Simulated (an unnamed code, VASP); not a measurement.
**Cross-check of BeSe between VASP and the unnamed code**

One calculation is typed for both programs; each brings its own data sets. How far apart do they land? The cell is taken from a series of runs on this material, whose earlier steps may have relaxed, scaled, displaced or heated it; both programs get it as it stands.

Calculated with the unnamed code; plane waves, with VASP 6.6.1 beside it; PBE.

## 1. The structure

The structure is cubic, space group F-43m (No. 216). Conventional cell: a = 5.152 Å, b = 5.152 Å, c = 5.152 Å, α = 90.00°, β = 90.00°, γ = 90.00°. Nearest to Be lie 4 Se at 2.23 Å. Nearest to Se lie 4 Be at 2.23 Å. Farther neighbours and most contacts between anions are not listed.

## 2. VASP: zone-centre phonons, PBE

Second derivatives magnify differences that forces hide, and they need a tight electronic threshold.

Lines of VASP's logs that name or quote its potential files are left out.

INCAR reads:

```
SYSTEM = BeSe
PREC = Accurate
ENCUT = 600
EDIFF = 1E-08
NELM = 120
ISMEAR = 0
SIGMA = 0.01
LREAL = .FALSE.
ALGO = Normal
GGA = PE
NBANDS = 10
LORBIT = 11
LWAVE = .FALSE.
LCHARG = .FALSE.
ISIF = 2
IBRION = 8
LEPSILON = .TRUE.
LASPH = .TRUE.
GGA_COMPAT = .FALSE.
EFERMI = MIDGAP
KPAR = 2
```

POSCAR reads:

```
BeSe
1.0
    0.0000000000      2.5758251503      2.5758251503
    2.5758251503      0.0000000000      2.5758251503
    2.5758251503      2.5758251503      0.0000000000
Be Se
1 1
Direct
    0.0000000000      0.0000000000      0.0000000000
    0.2500000000      0.2500000000      0.2500000000
```

KPOINTS reads:

```
Automatic mesh
0
Gamma
8 8 8
0 0 0
```

Potentials, in the order of the species: Be and Se (PBE family, release 64).

Launch:

```sh
$ mpirun -np 2 vasp_std
```

Numbers of over 12 decimals in the logs are rounded to 6 here.

Output:

```text
[banner, memory and clock lines left out]
running    2 mpi-ranks, on    1 nodes
 distrk:  each k-point on    1 cores,    2 groups
 distr:  one band on    1 cores,    1 groups

 POSCAR found type information on POSCAR BeSe
 POSCAR found :  2 types and       2 ions
 LDA part: xc-table for (Slater+PW92), standard interpolation
 POSCAR, INCAR and KPOINTS ok, starting setup
 FFT: planning ... GRIDC
 FFT: planning ... GRID_SOFT
 FFT: planning ... GRID
 WAVECAR not read
 entering main loop
       N       E                     dE             d eps       ncg     rms          rms(c)
DAV:   1     0.238088639860E+02    0.23809E+02   -0.38617E+03   580   0.746E+02
DAV:   2    -0.778552675517E+01   -0.31594E+02   -0.30519E+02   830   0.120E+02
DAV:   3    -0.896899320509E+01   -0.11835E+01   -0.11817E+01   722   0.246E+01
DAV:   4    -0.897451999349E+01   -0.55268E-02   -0.55261E-02   764   0.182E+00
DAV:   5    -0.897453297370E+01   -0.12980E-04   -0.12980E-04   678   0.833E-02    0.337E+00
DAV:   6    -0.888798403454E+01    0.86549E-01   -0.49697E-02   698   0.126E+00    0.210E+00
DAV:   7    -0.885544539663E+01    0.32539E-01   -0.92591E-02   696   0.171E+00    0.245E-01
DAV:   8    -0.885653068415E+01   -0.10853E-02   -0.24143E-03   678   0.316E-01    0.492E-02
DAV:   9    -0.885668833970E+01   -0.15766E-03   -0.16663E-04   746   0.909E-02    0.279E-02
DAV:  10    -0.885670124400E+01   -0.12904E-04   -0.19746E-05   684   0.258E-02    0.516E-03
DAV:  11    -0.885670369318E+01   -0.24492E-05   -0.48327E-06   708   0.127E-02    0.248E-03
DAV:  12    -0.885670376451E+01   -0.71328E-07   -0.25360E-07   704   0.339E-03    0.531E-04
DAV:  13    -0.885670380096E+01   -0.36451E-07   -0.58792E-08   680   0.135E-03    0.822E-04
DAV:  14    -0.885670381412E+01   -0.13156E-07   -0.68559E-09   570   0.416E-04    0.437E-05
DAV:  15    -0.885670381417E+01   -0.46668E-10   -0.41233E-10   384   0.149E-04
   1 F= -.88567038E+01 E0= -.88567038E+01  d E =0.000000E+00
 Linear response reoptimize wavefunctions to high precision
DAV:   1    -0.885670381525E+01   -0.10870E-08   -0.29430E-11   414   0.513E-05
DAV:   2    -0.885670381526E+01   -0.60254E-11   -0.27263E-12   378   0.159E-05
 Linear response G [H, r] |phi>, progress :
  Direction:   1
       N       E                     dE             d eps       ncg     rms
RMM:   1    -0.432684324749E+02   -0.43268E+02   -0.10989E+01  1397   0.459E+01
RMM:   2    -0.357987157577E+02    0.74697E+01   -0.27139E+00   976   0.990E+00
RMM:   3    -0.358035347550E+02   -0.48190E-02   -0.17957E-01  1008   0.901E-01
RMM:   4    -0.357894257718E+02    0.14109E-01   -0.17468E-02  1031   0.102E-01
RMM:   5    -0.357878851204E+02    0.15407E-02   -0.17488E-03  1036   0.136E-02
RMM:   6    -0.357877304553E+02    0.15467E-03   -0.19483E-04  1052   0.298E-03
RMM:   7    -0.357877118725E+02    0.18583E-04   -0.87886E-06   953   0.152E-03
RMM:   8    -0.357877103171E+02    0.15553E-05    0.66298E-06   877   0.132E-03
RMM:   9    -0.357877100629E+02    0.25421E-06    0.90329E-06   829   0.129E-03
RMM:  10    -0.357877102775E+02   -0.21462E-06    0.61135E-06   803   0.129E-03
RMM:  11    -0.357877103432E+02   -0.65688E-07   -0.10157E-05   757   0.129E-03
 Linear response G [H, r] |phi>, progress :
  Direction:   2
       N       E                     dE             d eps       ncg     rms
RMM:   1    -0.423360999924E+02   -0.42336E+02   -0.19318E+01  1382   0.449E+01
RMM:   2    -0.372608217187E+02    0.50753E+01   -0.21274E+00   970   0.896E+00
RMM:   3    -0.372695368942E+02   -0.87152E-02   -0.17445E-01  1012   0.818E-01
RMM:   4    -0.372554767928E+02    0.14060E-01   -0.17459E-02  1035   0.948E-02
RMM:   5    -0.372539349245E+02    0.15419E-02   -0.17794E-03  1053   0.130E-02
RMM:   6    -0.372537797684E+02    0.15516E-03   -0.22084E-04  1066   0.292E-03
RMM:   7    -0.372537613032E+02    0.18465E-04   -0.36037E-05   963   0.154E-03
RMM:   8    -0.372537588616E+02    0.24416E-05   -0.11581E-05   884   0.135E-03
RMM:   9    -0.372537587004E+02    0.16115E-06   -0.98317E-06   839   0.132E-03
RMM:  10    -0.372537582276E+02    0.47281E-06   -0.44412E-06   838   0.132E-03
RMM:  11    -0.372537582806E+02   -0.52968E-07   -0.22374E-06   794   0.131E-03
 Linear response G [H, r] |phi>, progress :
  Direction:   3
       N       E                     dE             d eps       ncg     rms
RMM:   1    -0.288569962377E+02   -0.28857E+02    0.10814E+02  1358   0.444E+01
RMM:   2    -0.249555065754E+02    0.39015E+01   -0.20376E+00   958   0.879E+00
RMM:   3    -0.249639933502E+02   -0.84868E-02   -0.19760E-02   999   0.830E-01
RMM:   4    -0.249640607160E+02   -0.67366E-04   -0.24172E-04  1040   0.947E-02
RMM:   5    -0.249640652242E+02   -0.45081E-05   -0.74518E-06  1042   0.123E-02
RMM:   6    -0.249640653375E+02   -0.11334E-06   -0.11063E-06  1044   0.249E-03
RMM:   7    -0.249640653413E+02   -0.38040E-08   -0.96892E-07   953   0.110E-03
RMM:   8    -0.249640653374E+02    0.39811E-08   -0.92967E-07   885   0.912E-04
RMM:   9    -0.249640653374E+02   -0.82995E-10   -0.95737E-07   815   0.885E-04
RMM:  10    -0.249640653374E+02    0.63221E-10   -0.99852E-07   769   0.882E-04
RMM:  11    -0.249640653393E+02   -0.18852E-08   -0.12769E-06   727   0.882E-04
 Linear response to external field (no local field effect), progress :
  Direction:   1
[...]
RMM:   8    -0.534199681847E+00   -0.21697E-04   -0.19105E-07  3399   0.137E-03    0.373E-04
RMM:   9    -0.534206436201E+00   -0.67544E-05   -0.52519E-08  3340   0.111E-03    0.189E-04
RMM:  10    -0.534204795044E+00    0.16412E-05   -0.22478E-08  3180   0.198E-04    0.804E-05
RMM:  11    -0.534204270432E+00    0.52461E-06   -0.13047E-08  2531   0.747E-05    0.123E-05
RMM:  12    -0.534204374431E+00   -0.10400E-06   -0.93857E-09  1773   0.656E-05    0.112E-06
 change of polarisation eV/A/(eV/A) component  1 :     0.960     0.243     0.138
 dielectric tensor                  component  1 :     6.081     1.285     0.730
 Linear response to external field, progress :
  Direction:   2
       N       E                     dE             d eps       ncg     rms          rms(c)
RMM:   1    -0.516583797391E+00   -0.51658E+00   -0.18628E+00  4291   0.272E+00
RMM:   2    -0.519036167569E+00   -0.24524E-02   -0.45186E-03  3164   0.378E-01    0.126E+00
RMM:   3    -0.495872389492E+00    0.23164E-01   -0.21198E-02  3173   0.720E-01    0.696E-01
RMM:   4    -0.520393132067E+00   -0.24521E-01   -0.19954E-02  3194   0.732E-01    0.147E-01
RMM:   5    -0.533607561965E+00   -0.13214E-01   -0.45230E-04  3240   0.157E-01    0.305E-02
RMM:   6    -0.533621565155E+00   -0.14003E-04   -0.35836E-06  3351   0.123E-02    0.185E-02
RMM:   7    -0.534177552644E+00   -0.55599E-03   -0.73002E-06  3221   0.178E-02    0.190E-03
RMM:   8    -0.534199073353E+00   -0.21521E-04   -0.20208E-07  3398   0.138E-03    0.373E-04
RMM:   9    -0.534205990470E+00   -0.69171E-05   -0.48098E-08  3338   0.112E-03    0.193E-04
RMM:  10    -0.534204345636E+00    0.16448E-05   -0.55162E-09  3175   0.198E-04    0.794E-05
RMM:  11    -0.534203835080E+00    0.51056E-06    0.90392E-09  2529   0.740E-05    0.135E-05
RMM:  12    -0.534203933395E+00   -0.98315E-07    0.11165E-08  1796   0.652E-05    0.111E-06
 change of polarisation eV/A/(eV/A) component  2 :     0.230     0.960     0.114
 dielectric tensor                  component  2 :     1.220     6.081     0.602
 Linear response to external field, progress :
  Direction:   3
       N       E                     dE             d eps       ncg     rms          rms(c)
RMM:   1    -0.516546147173E+00   -0.51655E+00   -0.18624E+00  4290   0.272E+00
RMM:   2    -0.519036054798E+00   -0.24899E-02   -0.45260E-03  3164   0.378E-01    0.126E+00
RMM:   3    -0.495872920326E+00    0.23163E-01   -0.21228E-02  3177   0.720E-01    0.696E-01
RMM:   4    -0.520393646808E+00   -0.24521E-01   -0.19979E-02  3192   0.733E-01    0.147E-01
RMM:   5    -0.533607587758E+00   -0.13214E-01   -0.45190E-04  3240   0.157E-01    0.304E-02
RMM:   6    -0.533621863777E+00   -0.14276E-04   -0.34331E-06  3351   0.123E-02    0.184E-02
RMM:   7    -0.534177524851E+00   -0.55566E-03   -0.71917E-06  3227   0.177E-02    0.188E-03
RMM:   8    -0.534199286435E+00   -0.21762E-04   -0.19807E-07  3388   0.138E-03    0.374E-04
RMM:   9    -0.534205981603E+00   -0.66952E-05   -0.57490E-08  3335   0.111E-03    0.189E-04
RMM:  10    -0.534204349536E+00    0.16321E-05   -0.25062E-08  3187   0.198E-04    0.803E-05
RMM:  11    -0.534203840004E+00    0.50953E-06   -0.15060E-08  2541   0.745E-05    0.133E-05
RMM:  12    -0.534203936632E+00   -0.96628E-07   -0.13562E-08  1800   0.657E-05    0.103E-06
 change of polarisation eV/A/(eV/A) component  3 :     0.178     0.202     0.960
 dielectric tensor                  component  3 :     0.943     1.071     6.081
 Linear response DOF=           2
 Linear response progress:
  Degree of freedom:   1/  2
       N       E                     dE             d eps       ncg     rms          rms(c)
RMM:   1    -0.936276802197E-02   -0.93628E-02   -0.72177E-03  4508   0.577E-01
RMM:   2    -0.814769335510E-02    0.12151E-02   -0.59640E-04  3084   0.130E-01    0.588E-02
RMM:   3    -0.812114038013E-02    0.26553E-04   -0.90054E-05  3228   0.323E-02    0.335E-02
RMM:   4    -0.817884097315E-02   -0.57701E-04   -0.87317E-05  3069   0.400E-02    0.344E-03
RMM:   5    -0.816657558534E-02    0.12265E-04   -0.13149E-05  3301   0.736E-03    0.678E-04
RMM:   6    -0.816421797338E-02    0.23576E-05    0.37751E-07  3304   0.927E-04    0.304E-04
RMM:   7    -0.816270622175E-02    0.15118E-05    0.90544E-07  3191   0.600E-04    0.546E-05
RMM:   8    -0.816283503707E-02   -0.12882E-06   -0.35602E-07  3380   0.126E-04    0.135E-05
RMM:   9    -0.816278807992E-02    0.46957E-07   -0.13781E-07  3381   0.393E-05    0.505E-06
RMM:  10    -0.816279486131E-02   -0.67814E-08   -0.19797E-07  3375   0.292E-05    0.491E-07
RMM:  11    -0.816280079766E-02   -0.59364E-08   -0.23793E-07  3163   0.223E-05    0.244E-07
RMM:  12    -0.816280191103E-02   -0.11134E-08   -0.24374E-07  2503   0.218E-05    0.397E-08
 first order change of Fermi-energy  -0.10886E+01
 force on displaced ion       1 direction 1 :  -7.566   0.000   0.000
 Born effective charge ion    1 direction 1 :   1.543   0.000   0.000
 Linear response progress:
  Degree of freedom:   2/  2
       N       E                     dE             d eps       ncg     rms          rms(c)
RMM:   1    -0.790604878770E-01   -0.79060E-01    0.79437E-02  4210   0.163E+00
RMM:   2    -0.788293725486E-01    0.23112E-03   -0.10555E-03  3096   0.252E-01    0.986E-02
RMM:   3    -0.791996382618E-01   -0.37027E-03   -0.10480E-05  3290   0.392E-02    0.565E-02
RMM:   4    -0.798556525079E-01   -0.65601E-03   -0.15613E-05  3147   0.394E-02    0.843E-03
RMM:   5    -0.798594608951E-01   -0.38084E-05    0.18396E-06  3343   0.723E-03    0.404E-03
RMM:   6    -0.798529652945E-01    0.64956E-05   -0.34749E-07  3387   0.706E-04    0.289E-03
RMM:   7    -0.798452517084E-01    0.77136E-05   -0.93415E-07  3263   0.898E-04    0.195E-04
RMM:   8    -0.798451105469E-01    0.14116E-06   -0.35757E-07  3434   0.174E-04    0.349E-05
RMM:   9    -0.798450773327E-01    0.33214E-07   -0.24130E-07  3387   0.119E-04    0.592E-06
RMM:  10    -0.798450794081E-01   -0.20754E-08   -0.24682E-07  3515   0.661E-05    0.838E-06
RMM:  11    -0.798451058061E-01   -0.26398E-07   -0.26186E-07  3269   0.654E-05    0.892E-07
RMM:  12    -0.798450991883E-01    0.66177E-08   -0.17363E-07  2829   0.626E-05    0.335E-07
RMM:  13    -0.798450900118E-01    0.91765E-08   -0.56050E-08  2531   0.626E-05    0.441E-08
 first order change of Fermi-energy   0.10889E+01
 force on displaced ion       2 direction 1 :  -7.571  -0.000  -0.000
 Born effective charge ion    2 direction 1 :  -1.560   0.000   0.000
 Born effective charges drift removed
 Linear response finished
```

From OUTCAR (step 2):

```text
ion  position               nearest neighbor table
   1  0.000  0.000  0.000-   2 2.23   2 2.23   2 2.23   2 2.23
   2  0.250  0.250  0.250-   1 2.23   1 2.23   1 2.23   1 2.23

  LATTYP: Found a face centered cubic cell.
 ALAT       =     5.1516503006

 Subroutine GETGRP returns: Found 24 space group operations
 (whereof 24 operations were pure point group operations)

The static configuration has the point symmetry T_d .

 Found     29 irreducible k-points:

   k-points           NKPTS =     29   k-points in BZ     NKDIM =     29   number of bands    NBANDS=     10

   dimension x,y,z NGX =    30 NGY =   30 NGZ =   30
   dimension x,y,z NGXF=    60 NGYF=   60 NGZF=   60

   ENCUT  =  600.0 eV  44.10 Ry    6.64 a.u.   7.28  7.28  7.28*2*pi/ulx,y,z

   NELECT =       8.0000    total number of electrons

 k-points in reciprocal lattice and weights: Automatic mesh
   0.00000000  0.00000000  0.00000000       0.002
   0.12500000  0.00000000  0.00000000       0.016
   0.25000000  0.00000000  0.00000000       0.016
   0.37500000  0.00000000  0.00000000       0.016
   0.50000000  0.00000000  0.00000000       0.008
   0.12500000  0.12500000  0.00000000       0.012
   0.25000000  0.12500000  0.00000000       0.047
   0.37500000  0.12500000  0.00000000       0.047
   0.50000000  0.12500000  0.00000000       0.047
[...]
-0.37500000  0.50000000  0.12500000       0.023
  -0.25000000  0.50000000  0.25000000       0.012

 average (electrostatic) potential at core
       1 -35.9578       2 -54.0874

  Total        0.2917986      0.2917986      0.2917986     -0.0000000      0.0000000     -0.0000000
  in kB       13.6777495     13.6777495     13.6777495     -0.0000000      0.0000000     -0.0000000
  external PRESSURE =      13.6777495 kB  Pullay stress =       0.0000000 kB

  energy-cutoff  :      600.00
  volume of cell :       34.18
      direct lattice vectors                 reciprocal lattice vectors
     0.000000000  2.575825150  2.575825150    -0.194112555  0.194112555  0.194112555
     2.575825150  0.000000000  2.575825150     0.194112555 -0.194112555  0.194112555
     2.575825150  2.575825150  0.000000000     0.194112555  0.194112555 -0.194112555

 POSITION                                       TOTAL-FORCE (eV/Angst)
 -----------------------------------------------------------------------------------
      0.00000      0.00000      0.00000         0.000000      0.000000      0.000000
      1.28791      1.28791      1.28791        -0.000000     -0.000000     -0.000000
 -----------------------------------------------------------------------------------
    total drift:                                0.000000      0.000000      0.000000

 MACROSCOPIC STATIC DIELECTRIC TENSOR (including local field effects in DFT)
 ------------------------------------------------------
           6.081222    -0.000000     0.000000
          -0.000000     6.081222     0.000000
           0.000000    -0.000000     6.081222
 ------------------------------------------------------

 PIEZOELECTRIC TENSOR (including local field effects)  for field in x, y, z        (C/m^2)
          XX          YY          ZZ          XY          YZ          ZX
  --------------------------------------------------------------------------------
  x    -0.00000    -0.00000    -0.00000     0.00000    -0.59997     0.00000
  y     0.00000    -0.00000     0.00000     0.00000     0.00000    -0.59997
  z    -0.00000    -0.00000    -0.00000    -0.59997     0.00000     0.00000

 BORN EFFECTIVE CHARGES (including local field effects) (in |e|, cummulative output)
 ---------------------------------------------------------------------------------
 ion    1
    1     1.55074     0.00000    -0.00000
    2     0.00000     1.55074     0.00000
    3     0.00000     0.00000     1.55074
 ion    2
    1    -1.55074     0.00000     0.00000
    2    -0.00000    -1.55074    -0.00000
    3    -0.00000     0.00000    -1.55074

 Eigenvectors and eigenvalues of the dynamical matrix
 ----------------------------------------------------

   1 f  =   15.119520 THz    94.998748 2PiTHz  504.332913 cm-1    62.529284 meV
             X         Y         Z           dx          dy          dz
      0.000000  0.000000  0.000000    -0.809974    0.491358    0.000000
      1.287913  1.287913  1.287913     0.273740   -0.166060    0.000000

   2 f  =   15.119520 THz    94.998748 2PiTHz  504.332913 cm-1    62.529284 meV
             X         Y         Z           dx          dy          dz
      0.000000  0.000000  0.000000     0.491358    0.809974    0.000000
      1.287913  1.287913  1.287913    -0.166060   -0.273740    0.000000

   3 f  =   15.119520 THz    94.998748 2PiTHz  504.332913 cm-1    62.529284 meV
             X         Y         Z           dx          dy          dz
      0.000000  0.000000  0.000000    -0.000000   -0.000000   -0.947360
      1.287913  1.287913  1.287913    -0.000000   -0.000000    0.320171

   4 f/i=    0.001436 THz     0.009022 2PiTHz    0.047896 cm-1     0.005938 meV
             X         Y         Z           dx          dy          dz
      0.000000  0.000000  0.000000    -0.030794   -0.300399   -0.106404
      1.287913  1.287913  1.287913    -0.091116   -0.888855   -0.314841

   5 f/i=    0.001436 THz     0.009022 2PiTHz    0.047896 cm-1     0.005938 meV
             X         Y         Z           dx          dy          dz
      0.000000  0.000000  0.000000    -0.010851   -0.105849    0.301973
      1.287913  1.287913  1.287913    -0.032106   -0.313200    0.893513

   6 f/i=    0.001436 THz     0.009022 2PiTHz    0.047896 cm-1     0.005938 meV
             X         Y         Z           dx          dy          dz
      0.000000  0.000000  0.000000    -0.318502    0.032649    0.000000
      1.287913  1.287913  1.287913    -0.942421    0.096607    0.000000

 MACROSCOPIC STATIC DIELECTRIC TENSOR IONIC CONTRIBUTION
 ------------------------------------------------------
           1.682111    -0.000000    -0.000000
          -0.000000     1.682111    -0.000000
          -0.000000    -0.000000     1.682111
 ------------------------------------------------------

 ELASTIC MODULI CONTR FROM IONIC RELAXATION (kBar)
 Direction    XX          YY          ZZ          XY          YZ          ZX
 --------------------------------------------------------------------------------
 XX          -0.0000     -0.0000     -0.0000     -0.0000     -0.0000     -0.0000
 YY          -0.0000     -0.0000     -0.0000     -0.0000     -0.0000      0.0000
 ZZ          -0.0000     -0.0000     -0.0000     -0.0000     -0.0000     -0.0000
 XY          -0.0000     -0.0000     -0.0000   -113.0915      0.0000      0.0000
 YZ          -0.0000     -0.0000     -0.0000      0.0000   -113.0915      0.0000
 ZX          -0.0000      0.0000     -0.0000      0.0000      0.0000   -113.0915
 --------------------------------------------------------------------------------

 PIEZOELECTRIC TENSOR IONIC CONTR  for field in x, y, z        (C/m^2)
          XX          YY          ZZ          XY          YZ          ZX
  --------------------------------------------------------------------------------
  x     0.00000     0.00000     0.00000    -0.00000     0.41041    -0.00000
  y     0.00000    -0.00000     0.00000    -0.00000    -0.00000     0.41041
  z     0.00000     0.00000     0.00000     0.41041    -0.00000    -0.00000
```

(Continued in part 2 of 2.)

[Lines on the potential files, build, host, timing and source positions are cut from VASP's logs without a mark.]

[Logs are printed without paths, hosts, clocks, repeated set-up lines and the standing remarks that a program may print on its own settings, such as how far it seeks lower states.]

[Hosts, paths, dates, database ids (printed as entryN), source tags and the programs' standing remarks are cut or masked in the printed files.]

[VASP runs that did not converge can be left out without a line of their own.]
